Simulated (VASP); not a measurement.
# La3Ag (Pm-3m) in VASP: notebook

La3Ag is run at these levels: PBEsol+D3(BJ); tasks: single point.

Everything below comes from runs of VASP 6.6.1. Logs are shortened: lines on timing, memory, paths and dates and some standing lists are left out, and cuts for length are marked.

## Step 1: The cell of the first run

The structure is cubic, space group Pm-3m (No. 221). Conventional cell: a = 4.882 Å, b = 4.882 Å, c = 4.882 Å, α = 90.00°, β = 90.00°, γ = 90.00°. Within 4.5 Å of La (site symmetry 4/mmm) lie 8 La at 3.45 Å and 4 Ag at 3.45 Å. Ag (site symmetry m-3m) has 12 La at 3.45 Å within 4.5 Å.

## Step 2: Single point, PBEsol+D3(BJ)

The input, INCAR:

```
SYSTEM = La3Ag
PREC = Accurate
ENCUT = 520
EDIFF = 1E-7
ISMEAR = 0
SIGMA = 0.05
LREAL = .FALSE.
LASPH = .TRUE.
NELM = 100
ALGO = Normal
ISIF = 2
LWAVE = .FALSE.
LCHARG = .TRUE.
GGA = PS
IVDW = 12
LELF = .TRUE.
LVHAR = .TRUE.
NBANDS = 30
```

The input, KPOINTS:

```
Automatic mesh
0
G
  5 5 5
  0 0 0
```

The input, POSCAR:

```
La3Ag
1.0
    4.8819115584      0.0000000000      0.0000000000
    0.0000000000      4.8819115584      0.0000000000
    0.0000000000      0.0000000000      4.8819115584
La Ag
3 1
Direct
    0.0000000000      0.5000000000      0.5000000000
    0.5000000000      0.0000000000      0.5000000000
    0.5000000000      0.5000000000      0.0000000000
    0.0000000000      0.0000000000      0.0000000000
```

Potentials or basis: VASP PAW PBE potentials, release 64 (La, Ag).

Command:

```sh
> cat potpaw_PBE.64/La/POTCAR potpaw_PBE.64/Ag/POTCAR > POTCAR
> mpirun -np 1 vasp_std > vasp.out
```

OUTCAR:

```text
SYSTEM = La3Ag
   PREC = Accurate
   ENCUT = 520
   EDIFF = 1E-7
   ISMEAR = 0
   LREAL = .FALSE.
   LASPH = .TRUE.
   NELM = 100
   ISIF = 2
   GGA = PS
   IVDW = 12
 IVDW          = 12

 ion  position               nearest neighbor table
   1  0.000  0.500  0.500-   2 3.45   3 3.45   4 3.45   3 3.45   4 3.45   2 3.45   4 3.45   4 3.45
                             2 3.45   3 3.45   3 3.45   2 3.45
   2  0.500  0.000  0.500-   1 3.45   3 3.45   4 3.45   3 3.45   4 3.45   1 3.45   3 3.45   3 3.45
                             1 3.45   4 3.45   4 3.45   1 3.45
   3  0.500  0.500  0.000-   1 3.45   2 3.45   4 3.45   1 3.45   2 3.45   2 3.45   4 3.45   2 3.45
                             1 3.45   4 3.45   1 3.45   4 3.45
   4  0.000  0.000  0.000-   1 3.45   2 3.45   3 3.45   1 3.45   2 3.45   1 3.45   3 3.45   1 3.45
                             2 3.45   3 3.45   2 3.45   3 3.45

  LATTYP: Found a simple cubic cell.
 ALAT       =     4.8819115584

  Lattice vectors:

 A1 = (   4.8819115584,   0.0000000000,   0.0000000000)
 A2 = (   0.0000000000,   4.8819115584,   0.0000000000)
 A3 = (   0.0000000000,   0.0000000000,   4.8819115584)

Analysis of symmetry for initial positions (statically):
=====================================================================
 Subroutine PRICEL returns:
 Original cell was already a primitive cell.

 Routine SETGRP: Setting up the symmetry group for a
 simple cubic supercell.

 Subroutine GETGRP returns: Found 48 space group operations
 (whereof 48 operations were pure point group operations)
 out of a pool of 48 trial point group operations.

The static configuration has the point symmetry O_h .

Analysis of symmetry for dynamics (positions and initial velocities):
=====================================================================
 Subroutine PRICEL returns:
 Original cell was already a primitive cell.

 Routine SETGRP: Setting up the symmetry group for a
 simple cubic supercell.

 Subroutine GETGRP returns: Found 48 space group operations
 (whereof 48 operations were pure point group operations)
 out of a pool of 48 trial point group operations.

The dynamic configuration has the point symmetry O_h .

 Subroutine INISYM returns: Found 48 space group operations
 (whereof 48 operations are pure point group operations),
 and found     1 'primitive' translations

----------------------------------------------------------------------------------------

                                     Primitive cell

  volume of cell :     116.3509

  direct lattice vectors                    reciprocal lattice vectors
[... 78 lines left out ...]
   EDIFFG = 0.1E-05   stopping-criterion for IOM
   NSW    =      0    number of steps for IOM
   IBRION =     -1    ionic relax: 0-MD 1-quasi-New 2-CG
   NFREE  =      0    steps in history (QN), initial steepest desc. (CG)
   ISIF   =      2    stress and relaxation
   ISYM   =      2    0-nonsym 1-usesym 2-fastsym
   POTIM  = 0.5000    time-step for ionic-motion
   TEBEG  =    0.0;   TEEND  =   0.0 temperature during run
   PSTRESS=    0.0 pullay stress
   NELECT =      44.0000    total number of electrons
   NUPDOWN=      -1.0000    fix difference up-down
   EMIN   =  10.00;   EMAX   =-10.00  energy-range for DOS
   EFERMI =   0.00;   METHOD = LEGACY
   ISMEAR =     0;   SIGMA  =   0.05  broadening in eV -4-tet -1-fermi 0-gaus
   EFERMI_NEDOS =   21; number of points for ismear=-14 and -15
   IALGO  =     38    algorithm
   IMIX   =      4    mixing-type and parameters
     AMIX     =   0.40;   BMIX     =  1.00
     AMIX_MAG =   1.60;   BMIX_MAG =  1.00
  volume/ion in A,a.u.               =      29.09       196.29
  Fermi-wavevector in a.u.,A,eV,Ry     =   1.183866  2.237182 19.069086  1.401538
  Thomas-Fermi vector in A             =   2.320092
   LORBIT       =      0    0 simple, 1 ext, 2 COOP (PROOUT), +10 PAW based schemes
   GGA     = PS    functional components
   LHFCALC =     F    Hartree Fock is set to
   AEXX    =    0.0000 exact exchange contribution
   IVDW    =    12    specifies the selected vdW correction
   LEPSILON=     F    determine dielectric tensor
   LRPA    =     F    only Hartree local field effects (RPA)
 non-spin polarized calculation
 Gauss-broadening in eV      SIGMA  =   0.05
  energy-cutoff  :      520.00
  volume of cell :      116.35
 maximum number of plane-waves:      3149
   NGX = 19   NGY = 19   NGZ = 19

 number of electron      44.0000001 magnetization

 Free energy of the ion-electron system (eV)
  ---------------------------------------------------
  ext. energy  EPLUGINS =         0.00000000
  ---------------------------------------------------
  free energy    TOTEN  =       -19.36554373 eV

  energy without entropy =      -19.36069484  energy(sigma->0) =      -19.36311928

 E-fermi :   8.6295     XC(G=0): -10.4905

 val. band max:        8.6065903194   @ k =   0.2000   0.2000   0.0000
 cond. band min:       8.7624506829   @ k =   0.2000   0.0000   0.0000
 fundamental gap:      0.1558603635
 Fermi energy:         8.6294848952

 k-point     1 :       0.0000    0.0000    0.0000
  band No.  band energies     occupation
      1     -24.0832      2.00000
      2     -23.5989      2.00000
      3     -23.5989      2.00000
      4      -8.4784      2.00000
      5      -8.4784      2.00000
      6      -8.4784      2.00000
[... 319 lines left out ...]
     29      10.4059      0.00000
     30      10.6458      0.00000

------------------------ aborting loop because EDIFF is reached ----------------------------------------

 Edisp (eV)   -2.21831

 E8    (eV) :    -1.6812

  FORCE on cell =-STRESS in cart. coord.  units (eV):
  Direction    XX          YY          ZZ          XY          YZ          ZX
  --------------------------------------------------------------------------------------
  -------------------------------------------------------------------------------------
  Total      -2.19786    -2.19786    -2.19786    -0.00000     0.00000     0.00000
  in kB     -30.26504   -30.26504   -30.26504    -0.00000     0.00000     0.00000
  external pressure =      -30.27 kB  Pullay stress =        0.00 kB

 VOLUME and BASIS-vectors are now :
 -----------------------------------------------------------------------------
  energy-cutoff  :      520.00
  volume of cell :      116.35
      direct lattice vectors                 reciprocal lattice vectors
     4.881911558  0.000000000  0.000000000     0.204837795  0.000000000  0.000000000
     0.000000000  4.881911558  0.000000000     0.000000000  0.204837795  0.000000000
     0.000000000  0.000000000  4.881911558     0.000000000  0.000000000  0.204837795

 POSITION                                       TOTAL-FORCE (eV/Angst)
 -----------------------------------------------------------------------------------
      0.00000      2.44096      2.44096         0.000000      0.000000      0.000000
      2.44096      0.00000      2.44096         0.000000      0.000000      0.000000
      2.44096      2.44096      0.00000         0.000000      0.000000      0.000000
      0.00000      0.00000      0.00000         0.000000      0.000000      0.000000
 -----------------------------------------------------------------------------------
    total drift:                                0.000000      0.000000      0.000000

  FREE ENERGIE OF THE ION-ELECTRON SYSTEM (eV)
  ---------------------------------------------------
  free  energy   TOTEN  =       -21.5838584530 eV

  energy  without entropy=      -21.5790095639  energy(sigma->0) =      -21.58143401
```

OSZICAR:

```text
N       E                     dE             d eps       ncg     rms          rms(c)
DAV:   1     0.514189410670E+03    0.51419E+03   -0.15716E+04   600   0.215E+03
DAV:   2     0.804470312708E+02   -0.43374E+03   -0.42241E+03   864   0.367E+02
DAV:   3    -0.428559135257E+01   -0.84733E+02   -0.82182E+02   968   0.194E+02
DAV:   4    -0.191889496374E+02   -0.14903E+02   -0.14409E+02  1168   0.782E+01
DAV:   5    -0.212932797616E+02   -0.21043E+01   -0.20282E+01  1184   0.291E+01    0.109E+01
DAV:   6    -0.202429898272E+02    0.10503E+01   -0.48526E+01  1056   0.410E+01    0.108E+01
DAV:   7    -0.194843935453E+02    0.75860E+00   -0.63626E+00  1056   0.165E+01    0.261E+00
DAV:   8    -0.193736928604E+02    0.11070E+00   -0.84853E-01  1096   0.503E+00    0.127E+00
DAV:   9    -0.193664331010E+02    0.72598E-02   -0.94394E-02  1176   0.193E+00    0.342E-01
DAV:  10    -0.193654354350E+02    0.99767E-03   -0.67192E-03  1160   0.586E-01    0.518E-02
DAV:  11    -0.193655107967E+02   -0.75362E-04   -0.70898E-04  1176   0.192E-01    0.429E-02
DAV:  12    -0.193655350645E+02   -0.24268E-04   -0.15029E-04  1088   0.859E-02    0.158E-02
DAV:  13    -0.193655412028E+02   -0.61383E-05   -0.66027E-05  1120   0.554E-02    0.922E-03
DAV:  14    -0.193655436854E+02   -0.24825E-05   -0.17864E-05  1168   0.278E-02    0.250E-03
DAV:  15    -0.193655437793E+02   -0.93910E-07   -0.32395E-06  1184   0.124E-02    0.816E-04
DAV:  16    -0.193655437275E+02    0.51736E-07   -0.38866E-07   704   0.475E-03
   1 F= -.21583858E+02 E0= -.21581434E+02  d E =-.484889E-02
```

stdout:

```text
POSCAR found type information on POSCAR LaAg
 POSCAR found :  2 types and       4 ions
 scaLAPACK will be used
 -----------------------------------------------------------------------------
|                                                                             |
|                                                                             |
|     You enforced a specific xc type in the INCAR file but a different       |
|     I HOPE YOU KNOW WHAT YOU ARE DOING!                                     |
|                                                                             |
 -----------------------------------------------------------------------------

 LDA part: xc-table for (Slater+PW92), standard interpolation
 POSCAR, INCAR and KPOINTS ok, starting setup
 FFT: planning ... GRIDC
 FFT: planning ... GRID_SOFT
 FFT: planning ... GRID
 WAVECAR not read
 entering main loop
```

It took 2 min on 1 thread of Intel Xeon 8259CL, shared host; peak memory 0.24 GiB.

What came out:

```yaml
Free_energy: -21.5839 eV
Pressure: -3.0 GPa
Band_gap_on_the_k_mesh: zero (bands 22 and 23 overlap by 1.02 eV)
Dispersion_energy_per_atom: -0.555 eV
```

Caveat: three body term missing; the cell stands under tension; the PAW data sets were made with another functional, which shifts forces and pressure a little; spin-orbit coupling is left out, which moves the levels of the heavy elements.

## Step 3: Single point, PBEsol+D3(BJ)

This run uses another cell than the first one, of 29.93 Å³/atom.

The input, INCAR:

```
SYSTEM = La3Ag
PREC     = Accurate       ! precision mode
ENCUT    = 520            ! plane-wave cutoff, eV
EDIFF    = 1E-6           ! SCF threshold, eV
ISMEAR   = 0              ! smearing method
SIGMA    = 0.05           ! smearing width, eV
LREAL    = .False.        ! projectors in reciprocal space
LASPH    = .True.         ! aspherical terms in the spheres
NELM     = 80             ! most SCF steps
ALGO     = Normal         ! electronic algorithm
ISIF     = 2              ! what is computed and relaxed
LWAVE    = .False.        ! write WAVECAR
LCHARG   = .False.        ! write CHGCAR
GGA      = PS             ! functional
IVDW     = 12             ! dispersion correction
NBANDS   = 30             ! bands
```

The input, KPOINTS:

```
regular mesh
0
Gamma
  5 5 5
  0 0 0
```

The input, POSCAR:

```
La3Ag
1.0
    4.9286312541      0.0000000000      0.0000000000
    0.0000000000      4.9286312541      0.0000000000
    0.0000000000      0.0000000000      4.9286312541
La Ag
3 1
Direct
    0.0000000000      0.5000000000      0.5000000000
    0.5000000000      0.0000000000      0.5000000000
    0.5000000000      0.5000000000      0.0000000000
    0.0000000000      0.0000000000      0.0000000000
```

Potentials or basis: VASP PAW PBE potentials, release 64 (La, Ag).

Command:

```sh
> cat potpaw_PBE.64/La/POTCAR potpaw_PBE.64/Ag/POTCAR > POTCAR
> mpirun -np 1 vasp_std > vasp.out
```

Wall time 2.1 min (1 thread of Intel Xeon 8259CL, shared host); peak memory 0.27 GiB.

Results (log left out):

```
Free energy                : -21.5100 eV
Pressure                   : -4.0 GPa
Band gap on the k mesh     : zero (bands 22 and 23 overlap by 0.99 eV)
Dispersion energy per atom : -0.539 eV
```

Levels at points of the mesh, in eV from the Fermi level:
```
           k point  band 18  band 19  band 20  band 21  band 22  band 23  band 24  band 25  band 26  band 27
(0.00, 0.00, 0.00)    -4.20    -2.74    -0.62    -0.62    -0.62    -0.20    -0.20     1.60     1.70     1.70
```

Caveat: three body term missing; the cell stands under tension; the PAW data sets were made with another functional, which shifts forces and pressure a little; spin-orbit coupling is left out, which moves the levels of the heavy elements.

## Step 4: Single point, PBEsol+D3(BJ)

This run uses another cell than the first one, of 30.77 Å³/atom.

The input, INCAR:

```
PREC = Accurate
ENCUT = 520
EDIFF = 1E-6
ISMEAR = 0
SIGMA = 0.05
LREAL = F
LASPH = T
NELM = 80
ALGO = Normal
ISIF = 2
LWAVE = F
LCHARG = T
GGA = PS
IVDW = 12
LELF = T
LVHAR = T
NBANDS = 30
```

The input, KPOINTS:

```
Automatic mesh
0
Gamma
  5 5 5
```

The input, POSCAR:

```
La3Ag
1.0
    4.9744816197      0.0000000000      0.0000000000
    0.0000000000      4.9744816197      0.0000000000
    0.0000000000      0.0000000000      4.9744816197
La Ag
3 1
Direct
    0.0000000000      0.5000000000      0.5000000000
    0.5000000000      0.0000000000      0.5000000000
    0.5000000000      0.5000000000      0.0000000000
    0.0000000000      0.0000000000      0.0000000000
```

Command:

```sh
> cat potpaw_PBE.64/La/POTCAR potpaw_PBE.64/Ag/POTCAR > POTCAR
> mpirun -np 1 vasp_std > vasp.out
```

It took 1.8 min on 1 thread of Intel Xeon 8259CL, shared host; peak memory 0.27 GiB.

It converged, with:

```yaml
Free_energy: -21.4169 eV
Pressure: -4.8 GPa
Band_gap_on_the_k_mesh: zero (bands 22 and 23 overlap by 0.96 eV)
Dispersion_energy_per_atom: -0.523 eV
```

Levels at points of the mesh, in eV from the Fermi level:
| k point | band 19 | band 20 | band 21 | band 22 | band 23 | band 24 | band 25 | band 26 |
| --- | --- | --- | --- | --- | --- | --- | --- | --- |
| (0.00, 0.00, 0.00) | -2.69 | -0.59 | -0.59 | -0.59 | -0.21 | -0.21 | 1.56 | 1.65 |

Caveat: three body term missing; the cell stands under tension; the PAW data sets were made with another functional, which shifts forces and pressure a little; spin-orbit coupling is left out, which moves the levels of the heavy elements.

(Part 1 of 2 ends here.)

The gap in the log of VASP goes by the Fermi energy; the results here count the filled bands.